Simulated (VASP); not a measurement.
# YSn3 (Pm-3m) in VASP: a series of runs, part 2 of 3

VASP 6.6.1. The steps go on from the part before.

## 4. Electric field gradients, PBEsol (24.89 Å³/atom)

This run uses another cell than the first one, of 24.89 Å³/atom.

Contents of INCAR:

```
SYSTEM = YSn3
  PREC = Accurate
  ENCUT = 520
  EDIFF = 1E-8
  ISMEAR = -1
  SIGMA = 0.05
  LREAL = .False.
  LASPH = .True.
  NELM = 100
  ALGO = Normal
  ISIF = 2
  LWAVE = .False.
  LCHARG = .False.
  GGA = PS
  LEFG = .True.
  NBANDS = 34
```

Contents of KPOINTS:

```
Automatic mesh
0
Gamma
  8 8 8
  0 0 0
```

Contents of POSCAR:

```
YSn3
1.0
    4.6346836202      0.0000000000      0.0000000000
    0.0000000000      4.6346836202      0.0000000000
    0.0000000000      0.0000000000      4.6346836202
Y Sn
1 3
Direct
    0.0000000000      0.0000000000      0.0000000000
    0.0000000000      0.5000000000      0.5000000000
    0.5000000000      0.0000000000      0.5000000000
    0.5000000000      0.5000000000      0.0000000000
```

Potentials or basis: VASP PAW PBE potentials, release 64 (Y_sv, Sn_d).

The run is started by

```console
$ cat potpaw_PBE.64/Y_sv/POTCAR potpaw_PBE.64/Sn_d/POTCAR > POTCAR
$ mpirun -np 1 vasp_std > vasp.out
```

OUTCAR:

```text
SYSTEM = YSn3
   PREC = Accurate
   ENCUT = 520
   EDIFF = 1E-8
   ISMEAR = -1
   LREAL = .False.
   LASPH = .True.
   NELM = 100
   ISIF = 2
   GGA = PS

 ion  position               nearest neighbor table
   1  0.000  0.000  0.000-   2 3.28   3 3.28   4 3.28   2 3.28   3 3.28   2 3.28   4 3.28   2 3.28
                             3 3.28   4 3.28   3 3.28   4 3.28
   2  0.000  0.500  0.500-   1 3.28   3 3.28   4 3.28   1 3.28   4 3.28   1 3.28   3 3.28   1 3.28
                             3 3.28   4 3.28   4 3.28   3 3.28
   3  0.500  0.000  0.500-   1 3.28   2 3.28   4 3.28   1 3.28   4 3.28   2 3.28   4 3.28   4 3.28
                             1 3.28   2 3.28   1 3.28   2 3.28
   4  0.500  0.500  0.000-   1 3.28   2 3.28   3 3.28   2 3.28   3 3.28   1 3.28   3 3.28   3 3.28
                             1 3.28   2 3.28   2 3.28   1 3.28

  LATTYP: Found a simple cubic cell.
 ALAT       =     4.6346836202

  Lattice vectors:

 A1 = (   4.6346836202,   0.0000000000,   0.0000000000)
 A2 = (   0.0000000000,   4.6346836202,   0.0000000000)
 A3 = (   0.0000000000,   0.0000000000,   4.6346836202)

Analysis of symmetry for initial positions (statically):
=====================================================================
 Subroutine PRICEL returns:
 Original cell was already a primitive cell.

 Routine SETGRP: Setting up the symmetry group for a
 simple cubic supercell.

 Subroutine GETGRP returns: Found 48 space group operations
 (whereof 48 operations were pure point group operations)
 out of a pool of 48 trial point group operations.

The static configuration has the point symmetry O_h .

Analysis of symmetry for dynamics (positions and initial velocities):
[... 1064 lines left out ...]
  --------------------------------------------------------------------------------------
  -------------------------------------------------------------------------------------
  Total        0.2378485      0.2378485      0.2378485      0.0000000      0.0000000     -0.0000000
  in kB        3.8278123      3.8278123      3.8278123      0.0000000      0.0000000     -0.0000000
  external PRESSURE =       3.8278123 kB  Pullay stress =       0.0000000 kB

 VOLUME and BASIS-vectors are now :
 -----------------------------------------------------------------------------
  energy-cutoff  :      520.00
  volume of cell :       99.55
      direct lattice vectors                 reciprocal lattice vectors
     4.634683620  0.000000000  0.000000000     0.215764458  0.000000000  0.000000000
     0.000000000  4.634683620  0.000000000     0.000000000  0.215764458  0.000000000
     0.000000000  0.000000000  4.634683620     0.000000000  0.000000000  0.215764458

 POSITION                                       TOTAL-FORCE (eV/Angst)
 -----------------------------------------------------------------------------------
      0.00000      0.00000      0.00000         0.000000      0.000000      0.000000
      0.00000      2.31734      2.31734         0.000000      0.000000      0.000000
      2.31734      0.00000      2.31734         0.000000      0.000000      0.000000
      2.31734      2.31734      0.00000         0.000000      0.000000      0.000000
 -----------------------------------------------------------------------------------
    total drift:                                0.000000      0.000000      0.000000

  FREE ENERGIE OF THE ION-ELECTRON SYSTEM (eV)
  ---------------------------------------------------
  free  energy   TOTEN  =       -21.6123384336 eV

  energy  without entropy=      -21.5909618401  energy(sigma->0) =      -21.60165014

 Electric field gradients (V/A^2)
---------------------------------------------------------------------
 ion       V_xx      V_yy      V_zz      V_xy      V_xz      V_yz
---------------------------------------------------------------------
   1       0.000     0.000    -0.000    -0.000    -0.000    -0.000
   2     139.220   -69.610   -69.610     0.000    -0.000     0.000
   3     -69.610   139.220   -69.610    -0.000     0.000     0.000
   4     -69.610   -69.610   139.220    -0.000    -0.000     0.000
---------------------------------------------------------------------

 Electric field gradients after diagonalization (V/A^2)
 (convention: |V_zz| > |V_xx| > |V_yy|)
----------------------------------------------------------------------
 ion       V_xx      V_yy      V_zz     asymmetry (V_yy - V_xx)/ V_zz
----------------------------------------------------------------------
   1       0.000     0.000    -0.000       0.021
   2     -69.610   -69.610   139.220       0.000
   3     -69.610   -69.610   139.220       0.000
   4     -69.610   -69.610   139.220       0.000
----------------------------------------------------------------------

           NMR quadrupolar parameters

 Cq : quadrupolar parameter    Cq=e*Q*V_zz/h
 eta: asymmetry parameters     (V_yy - V_xx)/ V_zz
 Q  : nuclear electric quadrupole moment in mb (millibarn)
----------------------------------------------------------------------
 ion       Cq(MHz)       eta       Q (mb)
----------------------------------------------------------------------
   1      -0.000       0.021       1.000
   2       0.337       0.000       1.000
   3       0.337       0.000       1.000
   4       0.337       0.000       1.000
----------------------------------------------------------------------
```

OSZICAR:

```text
N       E                     dE             d eps       ncg     rms          rms(c)
DAV:   1     0.515165193197E+03    0.51517E+03   -0.26416E+04  2404   0.235E+03
DAV:   2     0.441286632686E+02   -0.47104E+03   -0.46211E+03  2388   0.562E+02
DAV:   3    -0.190166370052E+02   -0.63145E+02   -0.62338E+02  2878   0.183E+02
[... 11 lines left out ...]
DAV:  15    -0.216123383290E+02    0.98964E-07   -0.83135E-07  2694   0.533E-03    0.268E-03
DAV:  16    -0.216123384219E+02   -0.92858E-07   -0.56579E-08  2514   0.151E-03    0.438E-04
DAV:  17    -0.216123384586E+02   -0.36687E-07   -0.16548E-08  2032   0.734E-04    0.102E-03
DAV:  18    -0.216123384406E+02    0.17938E-07   -0.27473E-09  1386   0.453E-04    0.488E-04
DAV:  19    -0.216123384336E+02    0.70650E-08   -0.15529E-09  1364   0.250E-04
   1 F= -.21612338E+02 E0= -.21601650E+02  d E =-.213766E-01
```

stdout:

```text
POSCAR found type information on POSCAR Y Sn
 POSCAR found :  2 types and       4 ions
 scaLAPACK will be used
 -----------------------------------------------------------------------------
|                                                                             |
|                                                                             |
|     You enforced a specific xc type in the INCAR file but a different       |
|     I HOPE YOU KNOW WHAT YOU ARE DOING!                                     |
|                                                                             |
 -----------------------------------------------------------------------------

 LDA part: xc-table for (Slater+PW92), standard interpolation
 POSCAR, INCAR and KPOINTS ok, starting setup
 FFT: planning ... GRIDC
 FFT: planning ... GRID_SOFT
 FFT: planning ... GRID
 WAVECAR not read
 entering main loop
ion   1

ion   2

ion   3

ion   4
```

Run time: 86 s. Hardware: 1 thread of AMD EPYC 9R45 (Zen 5), shared host; peak memory 0.25 GiB.

Results:

```
Free energy                             : -21.6123 eV
Pressure                                : 0.4 GPa
Band gap on the k mesh                  : zero (an odd number of electrons rules out a gap without spin polarisation)
Largest electric field gradient by atom : Y +0.0; Sn +139.2 V/Å²
```

Levels at points of the mesh, in eV from the Fermi level:
```
           k point  band 22  band 23  band 24  band 25  band 26  band 27  band 28  band 29  band 30  band 31
(0.00, 0.00, 0.00)    -5.30    -3.21    -3.21    -3.21     1.25     1.25     1.25     1.29     1.88     1.88
(0.50, 0.00, 0.00)    -4.49    -2.89    -2.89    -2.15    -0.37    -0.37     0.03     0.61     1.39     2.40
(0.50, 0.50, 0.00)    -7.72    -4.97    -1.66    -1.66    -0.82    -0.15     0.58     0.58     1.62     1.81
(0.50, 0.50, 0.50)    -7.36    -5.25    -3.81    -3.81    -3.81     0.71     2.39     2.39     3.28     3.28
```

Electric field gradients, principal values (V/Å²):
```
atom    least   middle  greatest (by size)
 1 Y    0.000    0.000               0.000
2 Sn  -69.610  -69.610             139.220
3 Sn  -69.610  -69.610             139.220
4 Sn  -69.610  -69.610             139.220
```

Caveat: without QUAD_EFG the Cq values of the log hold for a quadrupole moment of 1 mb, not for the nuclei; the PAW data sets were made with another functional, which shifts forces and pressure a little; spin-orbit coupling is left out, which moves the levels of the heavy elements.

## 5. Electric field gradients, PBEsol (24.89 Å³/atom)

This run uses another cell than the first one, of 24.89 Å³/atom.

Contents of INCAR:

```
ALGO     = Normal         # electronic algorithm
EDIFF    = 1E-8           # SCF threshold, eV
ENCUT    = 520            # plane-wave cutoff, eV
GGA      = PS             # functional
ISIF     = 2              # what is computed and relaxed
ISMEAR   = -1             # smearing method
LASPH    = True           # aspherical terms in the spheres
LCHARG   = False          # write CHGCAR
LEFG     = True         
LREAL    = False          # projectors in reciprocal space
LWAVE    = False          # write WAVECAR
NBANDS   = 34             # bands
NELM     = 100            # most SCF steps
PREC     = Accurate       # precision mode
SIGMA    = 0.05           # smearing width, eV
```

Contents of KPOINTS:

```
k-points
0
Gamma
  8 8 8
```

POSCAR is that of step 4.

Potentials or basis: VASP PAW PBE potentials, release 64 (Y_sv, Sn_d).

The run is started by

```console
$ cat potpaw_PBE.64/Y_sv/POTCAR potpaw_PBE.64/Sn_d/POTCAR > POTCAR
$ mpirun -np 1 vasp_std > vasp.out
```

OUTCAR:

```text
EDIFF = 1E-8
   ENCUT = 520
   GGA = PS
   ISIF = 2
   ISMEAR = -1
   LASPH = True
   LREAL = False
   NELM = 100
   PREC = Accurate

 ion  position               nearest neighbor table
   1  0.000  0.000  0.000-   2 3.28   3 3.28   4 3.28   2 3.28   3 3.28   2 3.28   4 3.28   2 3.28
                             3 3.28   4 3.28   3 3.28   4 3.28
   2  0.000  0.500  0.500-   1 3.28   3 3.28   4 3.28   1 3.28   4 3.28   1 3.28   3 3.28   1 3.28
                             3 3.28   4 3.28   4 3.28   3 3.28
   3  0.500  0.000  0.500-   1 3.28   2 3.28   4 3.28   1 3.28   4 3.28   2 3.28   4 3.28   4 3.28
                             1 3.28   2 3.28   1 3.28   2 3.28
   4  0.500  0.500  0.000-   1 3.28   2 3.28   3 3.28   2 3.28   3 3.28   1 3.28   3 3.28   3 3.28
                             1 3.28   2 3.28   2 3.28   1 3.28

  LATTYP: Found a simple cubic cell.
 ALAT       =     4.6346836202

  Lattice vectors:

 A1 = (   4.6346836202,   0.0000000000,   0.0000000000)
 A2 = (   0.0000000000,   4.6346836202,   0.0000000000)
 A3 = (   0.0000000000,   0.0000000000,   4.6346836202)

Analysis of symmetry for initial positions (statically):
=====================================================================
 Subroutine PRICEL returns:
 Original cell was already a primitive cell.

[... 1094 lines left out ...]
      2.31734      2.31734      0.00000         0.000000      0.000000      0.000000
 -----------------------------------------------------------------------------------
    total drift:                                0.000000      0.000000      0.000000

  FREE ENERGIE OF THE ION-ELECTRON SYSTEM (eV)
  ---------------------------------------------------
  free  energy   TOTEN  =       -21.6123384336 eV

  energy  without entropy=      -21.5909618401  energy(sigma->0) =      -21.60165014

 Electric field gradients (V/A^2)
---------------------------------------------------------------------
 ion       V_xx      V_yy      V_zz      V_xy      V_xz      V_yz
---------------------------------------------------------------------
   1       0.000     0.000    -0.000    -0.000    -0.000    -0.000
   2     139.220   -69.610   -69.610     0.000    -0.000     0.000
   3     -69.610   139.220   -69.610    -0.000     0.000     0.000
   4     -69.610   -69.610   139.220    -0.000    -0.000     0.000
---------------------------------------------------------------------

 Electric field gradients after diagonalization (V/A^2)
 (convention: |V_zz| > |V_xx| > |V_yy|)
----------------------------------------------------------------------
 ion       V_xx      V_yy      V_zz     asymmetry (V_yy - V_xx)/ V_zz
----------------------------------------------------------------------
   1       0.000     0.000    -0.000       0.021
   2     -69.610   -69.610   139.220       0.000
   3     -69.610   -69.610   139.220       0.000
   4     -69.610   -69.610   139.220       0.000
----------------------------------------------------------------------

           NMR quadrupolar parameters

 Cq : quadrupolar parameter    Cq=e*Q*V_zz/h
 eta: asymmetry parameters     (V_yy - V_xx)/ V_zz
 Q  : nuclear electric quadrupole moment in mb (millibarn)
----------------------------------------------------------------------
 ion       Cq(MHz)       eta       Q (mb)
----------------------------------------------------------------------
   1      -0.000       0.021       1.000
   2       0.337       0.000       1.000
   3       0.337       0.000       1.000
   4       0.337       0.000       1.000
----------------------------------------------------------------------
```

OSZICAR:

```text
N       E                     dE             d eps       ncg     rms          rms(c)
DAV:   1     0.515165193197E+03    0.51517E+03   -0.26416E+04  2404   0.235E+03
DAV:   2     0.441286632686E+02   -0.47104E+03   -0.46211E+03  2388   0.562E+02
DAV:   3    -0.190166370052E+02   -0.63145E+02   -0.62338E+02  2878   0.183E+02
[... 11 lines left out ...]
DAV:  15    -0.216123383290E+02    0.98964E-07   -0.83135E-07  2694   0.533E-03    0.268E-03
DAV:  16    -0.216123384219E+02   -0.92858E-07   -0.56579E-08  2514   0.151E-03    0.438E-04
DAV:  17    -0.216123384586E+02   -0.36687E-07   -0.16548E-08  2032   0.734E-04    0.102E-03
DAV:  18    -0.216123384406E+02    0.17938E-07   -0.27473E-09  1386   0.453E-04    0.488E-04
DAV:  19    -0.216123384336E+02    0.70650E-08   -0.15529E-09  1364   0.250E-04
   1 F= -.21612338E+02 E0= -.21601650E+02  d E =-.213766E-01
```

stdout:

```text
POSCAR found type information on POSCAR Y Sn
 POSCAR found :  2 types and       4 ions
 scaLAPACK will be used
 -----------------------------------------------------------------------------
|                                                                             |
|                                                                             |
|     You enforced a specific xc type in the INCAR file but a different       |
|     I HOPE YOU KNOW WHAT YOU ARE DOING!                                     |
|                                                                             |
 -----------------------------------------------------------------------------

 LDA part: xc-table for (Slater+PW92), standard interpolation
 POSCAR, INCAR and KPOINTS ok, starting setup
 FFT: planning ... GRIDC
 FFT: planning ... GRID_SOFT
 FFT: planning ... GRID
 WAVECAR not read
 entering main loop
ion   1

ion   2

ion   3

ion   4
```

It took 86 s on 1 thread of AMD EPYC 9R45 (Zen 5), shared host; peak memory 0.25 GiB.

Results:

- Free energy: -21.6123 eV
- Pressure: 0.4 GPa
- Band gap on the k mesh: zero (an odd number of electrons rules out a gap without spin polarisation)
- Largest electric field gradient by atom: Y +0.0; Sn +139.2 V/Å²

Levels at points of the mesh, in eV from the Fermi level:
```tsv
k point	band 22	band 23	band 24	band 25	band 26	band 27	band 28	band 29	band 30	band 31
(0.00, 0.00, 0.00)	-5.30	-3.21	-3.21	-3.21	1.25	1.25	1.25	1.29	1.88	1.88
(0.50, 0.00, 0.00)	-4.49	-2.89	-2.89	-2.15	-0.37	-0.37	0.03	0.61	1.39	2.40
(0.50, 0.50, 0.00)	-7.72	-4.97	-1.66	-1.66	-0.82	-0.15	0.58	0.58	1.62	1.81
(0.50, 0.50, 0.50)	-7.36	-5.25	-3.81	-3.81	-3.81	0.71	2.39	2.39	3.28	3.28
```

Electric field gradients, principal values (V/Å²):
```tsv
atom	least	middle	greatest (by size)
1 Y	0.000	0.000	0.000
2 Sn	-69.610	-69.610	139.220
3 Sn	-69.610	-69.610	139.220
4 Sn	-69.610	-69.610	139.220
```

Caveat: without QUAD_EFG the Cq values of the log hold for a quadrupole moment of 1 mb, not for the nuclei; the PAW data sets were made with another functional, which shifts forces and pressure a little; spin-orbit coupling is left out, which moves the levels of the heavy elements.

[end of part 2 of 3]
